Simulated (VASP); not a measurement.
# SrMg3 (Pm-3m) in VASP: a series of runs

The runs below take SrMg3 through single point, with r2SCAN.

Everything below comes from runs of VASP 6.6.1. Logs are shortened: lines on timing, memory, paths and dates and some standing lists are left out, and cuts for length are marked.

## Step 1: The cell of the first run

It takes space group Pm-3m (No. 221, cubic). The conventional cell has a = 4.876 Å, b = 4.876 Å, c = 4.876 Å, α = 90.00°, β = 90.00°, γ = 90.00°. Within 4.5 Å of Sr (site symmetry m-3m) lie 12 Mg at 3.45 Å. Mg (site symmetry 4/mmm) has 4 Sr at 3.45 Å and 8 Mg at 3.45 Å within 4.5 Å.

## Step 2: Single point, r2SCAN

Contents of POSCAR:

```
SrMg3
1.0
    4.8757269196      0.0000000000      0.0000000000
    0.0000000000      4.8757269196      0.0000000000
    0.0000000000      0.0000000000      4.8757269196
Sr Mg
1 3
Direct
    0.0000000000      0.0000000000      0.0000000000
    0.5000000000      0.5000000000      0.0000000000
    0.5000000000      0.0000000000      0.5000000000
    0.0000000000      0.5000000000      0.5000000000
```

Contents of INCAR.step1:

```
SYSTEM = SrMg3
ALGO = Normal
EDIFF = 1E-4
ENCUT = 520
GGA = PE
ISMEAR = 1
LASPH = .TRUE.
LCHARG = .FALSE.
LREAL = .FALSE.
LWAVE = .TRUE.
NBANDS = 16
NELM = 60
PREC = Accurate
SIGMA = 0.1
```

Contents of INCAR.step2:

```
SYSTEM = SrMg3
ALGO = Normal
EDIFF = 1E-7
ENCUT = 520
ISIF = 2
ISMEAR = 1
ISTART = 1
LASPH = .TRUE.
LCHARG = .TRUE.
LELF = .TRUE.
LMIXTAU = .TRUE.
LREAL = .FALSE.
LVHAR = .TRUE.
LWAVE = .FALSE.
METAGGA = R2SCAN
NBANDS = 16
NELM = 60
PREC = Accurate
SIGMA = 0.1
```

Contents of KPOINTS:

```
k-points
0
G
  5 5 5
  0 0 0
```

Potentials or basis: VASP PAW PBE potentials, release 64 (Sr_sv, Mg).

Started as:

```bash
cat potpaw_PBE.64/Sr_sv/POTCAR potpaw_PBE.64/Mg/POTCAR > POTCAR
cp INCAR.step1 INCAR
mpirun -np 1 vasp_std > vasp.out
cp INCAR.step2 INCAR
mpirun -np 1 vasp_std > vasp.out
```

OUTCAR:

```text
SYSTEM = SrMg3
   EDIFF = 1E-7
   ENCUT = 520
   ISIF = 2
   ISMEAR = 1
   ISTART = 1
   LASPH = .TRUE.
   LREAL = .FALSE.
   METAGGA = R2SCAN
   NELM = 60
   PREC = Accurate

 ion  position               nearest neighbor table
   1  0.000  0.000  0.000-   2 3.45   3 3.45   4 3.45   3 3.45   4 3.45   2 3.45   4 3.45   4 3.45
                             2 3.45   3 3.45   3 3.45   2 3.45
   2  0.500  0.500  0.000-   1 3.45   3 3.45   4 3.45   3 3.45   4 3.45   1 3.45   3 3.45   3 3.45
                             1 3.45   4 3.45   4 3.45   1 3.45
   3  0.500  0.000  0.500-   1 3.45   2 3.45   4 3.45   1 3.45   2 3.45   2 3.45   4 3.45   2 3.45
                             1 3.45   4 3.45   1 3.45   4 3.45
   4  0.000  0.500  0.500-   1 3.45   2 3.45   3 3.45   1 3.45   2 3.45   1 3.45   3 3.45   1 3.45
                             2 3.45   3 3.45   2 3.45   3 3.45

  LATTYP: Found a simple cubic cell.
 ALAT       =     4.8757269196

  Lattice vectors:

 A1 = (   4.8757269196,   0.0000000000,   0.0000000000)
 A2 = (   0.0000000000,   4.8757269196,   0.0000000000)
 A3 = (   0.0000000000,   0.0000000000,   4.8757269196)

Analysis of symmetry for initial positions (statically):
=====================================================================
 Subroutine PRICEL returns:
 Original cell was already a primitive cell.

 Routine SETGRP: Setting up the symmetry group for a
 simple cubic supercell.

 Subroutine GETGRP returns: Found 48 space group operations
 (whereof 48 operations were pure point group operations)
 out of a pool of 48 trial point group operations.

The static configuration has the point symmetry O_h .

Analysis of symmetry for dynamics (positions and initial velocities):
=====================================================================
 Subroutine PRICEL returns:
 Original cell was already a primitive cell.

 Routine SETGRP: Setting up the symmetry group for a
 simple cubic supercell.

 Subroutine GETGRP returns: Found 48 space group operations
 (whereof 48 operations were pure point group operations)
 out of a pool of 48 trial point group operations.

The dynamic configuration has the point symmetry O_h .

 Subroutine INISYM returns: Found 48 space group operations
 (whereof 48 operations are pure point group operations),
 and found     1 'primitive' translations

----------------------------------------------------------------------------------------

                                     Primitive cell

  volume of cell :     115.9093

  direct lattice vectors                    reciprocal lattice vectors
     4.875726920  0.000000000  0.000000000     0.205097623  0.000000000  0.000000000
     0.000000000  4.875726920  0.000000000     0.000000000  0.205097623  0.000000000
     0.000000000  0.000000000  4.875726920     0.000000000  0.000000000  0.205097623

  length of vectors
     4.875726920  4.875726920  4.875726920     0.205097623  0.205097623  0.205097623

  position of ions in fractional coordinates (direct lattice)
     0.000000000  0.000000000  0.000000000
     0.500000000  0.500000000  0.000000000
     0.500000000  0.000000000  0.500000000
     0.000000000  0.500000000  0.500000000

  ion indices of the primitive-cell ions
   primitive index   ion index
                 1           1
                 2           2
                 3           3
                 4           4

----------------------------------------------------------------------------------------

 KPOINTS: k-points

Automatic generation of k-mesh.
 Grid dimensions read from file:
 generate k-points for:    5    5    5

 Generating k-lattice:

  Cartesian coordinates                     Fractional coordinates (reciprocal lattice)
     0.041019525  0.000000000  0.000000000     0.200000000  0.000000000  0.000000000
     0.000000000  0.041019525  0.000000000     0.000000000  0.200000000  0.000000000
     0.000000000  0.000000000  0.041019525     0.000000000  0.000000000  0.200000000

  Length of vectors
     0.041019525  0.041019525  0.041019525

  Shift w.r.t. Gamma in fractional coordinates (k-lattice)
     0.000000000  0.000000000  0.000000000

 Subroutine IBZKPT returns following result:
 ===========================================

 Found     10 irreducible k-points:

 Following reciprocal coordinates:
            Coordinates               Weight
  0.000000  0.000000  0.000000      1.000000
  0.200000  0.000000  0.000000      6.000000
  0.400000  0.000000  0.000000      6.000000
  0.200000  0.200000  0.000000     12.000000
  0.400000  0.200000  0.000000     24.000000
  0.400000  0.400000  0.000000     12.000000
  0.200000  0.200000  0.200000      8.000000
  0.400000  0.200000  0.200000     24.000000
  0.400000  0.400000  0.200000     24.000000
  0.400000  0.400000  0.400000      8.000000
   k-points           NKPTS =     10   k-points in BZ     NKDIM =     10   number of bands    NBANDS=     16
   number of dos      NEDOS =    301   number of ions     NIONS =      4
   total plane-waves  NPLWV =  46656
   dimension x,y,z NGX =    36 NGY =   36 NGZ =   36
   dimension x,y,z NGXF=    72 NGYF=   72 NGZF=   72
   ions per type =               1   3
   NGX,Y,Z   is equivalent  to a cutoff of  12.27, 12.27, 12.27 a.u.
   NGXF,Y,Z  is equivalent  to a cutoff of  24.55, 24.55, 24.55 a.u.
 SYSTEM =  SrMg3
   PREC   = accura    normal or accurate (medium, high low for compatibility)
   ISTART =      1    job   : 0-new  1-cont  2-samecut
   ICHARG =      0    charge: 1-file 2-atom 10-const
   ISPIN  =      1    spin polarized calculation?
   LNONCOLLINEAR =      F non collinear calculations
   LSORBIT =      F    spin-orbit coupling
   LASPH  =      T    aspherical Exc in radial PAW
   ENCUT  =  520.0 eV  38.22 Ry    6.18 a.u.   9.07  9.07  9.07*2*pi/ulx,y,z
   NELM   =     60;   NELMIN=  2; NELMDL=  0     # of ELM steps
   EDIFF  = 0.1E-06   stopping-criterion for ELM
   LREAL  =      F    real-space projection
   EDIFFG = 0.1E-05   stopping-criterion for IOM
   NSW    =      0    number of steps for IOM
   IBRION =     -1    ionic relax: 0-MD 1-quasi-New 2-CG
   NFREE  =      0    steps in history (QN), initial steepest desc. (CG)
   ISIF   =      2    stress and relaxation
   ISYM   =      2    0-nonsym 1-usesym 2-fastsym
   POTIM  = 0.5000    time-step for ionic-motion
   TEBEG  =    0.0;   TEEND  =   0.0 temperature during run
   PSTRESS=    0.0 pullay stress
   NELECT =      16.0000    total number of electrons
   NUPDOWN=      -1.0000    fix difference up-down
   EMIN   =  10.00;   EMAX   =-10.00  energy-range for DOS
   EFERMI =   0.00;   METHOD = LEGACY
   ISMEAR =     1;   SIGMA  =   0.10  broadening in eV -4-tet -1-fermi 0-gaus
   EFERMI_NEDOS =   21; number of points for ismear=-14 and -15
   IALGO  =     38    algorithm
   IMIX   =      4    mixing-type and parameters
     AMIX     =   0.40;   BMIX     =  1.00
     AMIX_MAG =   1.60;   BMIX_MAG =  1.00
  volume/ion in A,a.u.               =      28.98       195.55
  Fermi-wavevector in a.u.,A,eV,Ry     =   0.846075  1.598850  9.739631  0.715843
  Thomas-Fermi vector in A             =   1.961364
   LORBIT       =      0    0 simple, 1 ext, 2 COOP (PROOUT), +10 PAW based schemes
   METAGGA = R2SCAN    functional components
   LHFCALC =     F    Hartree Fock is set to
   AEXX    =    0.0000 exact exchange contribution
   IVDW    =     0    specifies the selected vdW correction
   LEPSILON=     F    determine dielectric tensor
   LRPA    =     F    only Hartree local field effects (RPA)
 non-spin polarized calculation
 Methfessel and Paxton  Order N= 1 SIGMA  =   0.10
  energy-cutoff  :      520.00
  volume of cell :      115.91
 maximum number of plane-waves:      3143
   NGX = 19   NGY = 19   NGZ = 19

 number of electron      15.9999999 magnetization

 Free energy of the ion-electron system (eV)
  ---------------------------------------------------
  ext. energy  EPLUGINS =         0.00000000
  ---------------------------------------------------
  free energy    TOTEN  =       -27.31016680 eV

  energy without entropy =      -27.30609687  energy(sigma->0) =      -27.30881016

 E-fermi :   2.1774     XC(G=0):  -8.7808

 val. band max:        2.1348097291   @ k =   0.4000   0.4000   0.4000
 cond. band min:       2.2101652251   @ k =   0.4000   0.2000   0.0000
 fundamental gap:      0.0753554960
 Fermi energy:         2.1773904085

 k-point     1 :       0.0000    0.0000    0.0000
  band No.  band energies     occupation
      1     -34.7264      2.00000
      2     -16.1705      2.00000
      3     -16.1705      2.00000
      4     -16.1705      2.00000
      5      -3.8490      2.00000
      6       1.6361      2.00000
[... 8 lines left out ...]
     15       7.8634      0.00000
     16       7.8634      0.00000

 k-point     2 :       0.2000    0.0000    0.0000
  band No.  band energies     occupation
      1     -34.7260      2.00000
      2     -16.1853      2.00000
      3     -16.1693      2.00000
      4     -16.1693      2.00000
      5      -3.5500      2.00000
      6       0.3571      2.00000
[... 8 lines left out ...]
     15       6.2962      0.00000
     16       8.6823      0.00000

 k-point     3 :       0.4000    0.0000    0.0000
  band No.  band energies     occupation
      1     -34.7255      2.00000
      2     -16.2091      2.00000
      3     -16.1674      2.00000
      4     -16.1674      2.00000
      5      -2.6943      2.00000
      6      -1.3103      2.00000
[... 8 lines left out ...]
     15       6.5684      0.00000
     16       8.1394      0.00000
[... 96 lines left out ...]
 k-point     9 :       0.4000    0.4000    0.2000
  band No.  band energies     occupation
      1     -34.7242      2.00000
      2     -16.2023      2.00000
      3     -16.2018      2.00000
      4     -16.1776      2.00000
      5      -1.4837      2.00000
      6      -0.1377      2.00000
[... 8 lines left out ...]
     15       7.4692      0.00000
     16       7.8252      0.00000

 k-point    10 :       0.4000    0.4000    0.4000
  band No.  band energies     occupation
      1     -34.7237      2.00000
      2     -16.1995      2.00000
      3     -16.1988      2.00000
      4     -16.1988      2.00000
      5      -0.8163      2.00000
      6       0.2425      2.00000
[... 8 lines left out ...]
     15       8.5354      0.00000
     16       8.5937      0.00000

------------------------ aborting loop because EDIFF is reached ----------------------------------------

  FORCE on cell =-STRESS in cart. coord.  units (eV):
  Direction    XX          YY          ZZ          XY          YZ          ZX
  --------------------------------------------------------------------------------------
  -------------------------------------------------------------------------------------
  Total        0.8552079      0.8552079      0.8552079      0.0000000      0.0000000      0.0000000
  in kB       11.8212709     11.8212709     11.8212709      0.0000000      0.0000000      0.0000000
  external PRESSURE =      11.8212709 kB  Pullay stress =       0.0000000 kB

 VOLUME and BASIS-vectors are now :
 -----------------------------------------------------------------------------
  energy-cutoff  :      520.00
  volume of cell :      115.91
      direct lattice vectors                 reciprocal lattice vectors
     4.875726920  0.000000000  0.000000000     0.205097623  0.000000000  0.000000000
     0.000000000  4.875726920  0.000000000     0.000000000  0.205097623  0.000000000
     0.000000000  0.000000000  4.875726920     0.000000000  0.000000000  0.205097623

 POSITION                                       TOTAL-FORCE (eV/Angst)
 -----------------------------------------------------------------------------------
      0.00000      0.00000      0.00000         0.000000      0.000000      0.000000
      2.43786      2.43786      0.00000         0.000000      0.000000      0.000000
      2.43786      0.00000      2.43786         0.000000      0.000000      0.000000
      0.00000      2.43786      2.43786         0.000000      0.000000      0.000000
 -----------------------------------------------------------------------------------
    total drift:                               -0.000000     -0.000000     -0.000000

  FREE ENERGIE OF THE ION-ELECTRON SYSTEM (eV)
  ---------------------------------------------------
  free  energy   TOTEN  =       -27.3101668042 eV

  energy  without entropy=      -27.3060968692  energy(sigma->0) =      -27.30881016
```

It took 3 min on 1 thread of AMD EPYC 7R13, shared host; peak memory 0.2 GiB.

What came out:

| Quantity | Value |
| --- | --- |
| Free energy | -27.3102 eV |
| Pressure | 1.2 GPa |
| Band gap on the k mesh | zero (bands 8 and 9 overlap by 0.82 eV) |

Levels at points of the mesh, in eV from the Fermi level:
| k point | band 4 | band 5 | band 6 | band 7 | band 8 | band 9 | band 10 | band 11 |
| --- | --- | --- | --- | --- | --- | --- | --- | --- |
| (0.00, 0.00, 0.00) | -18.35 | -6.03 | -0.54 | -0.54 | 0.45 | 0.45 | 0.45 | 2.61 |

Caveat: the PAW data sets were made with another functional, which shifts forces and pressure a little.

(Part 1 of 2 ends here.)
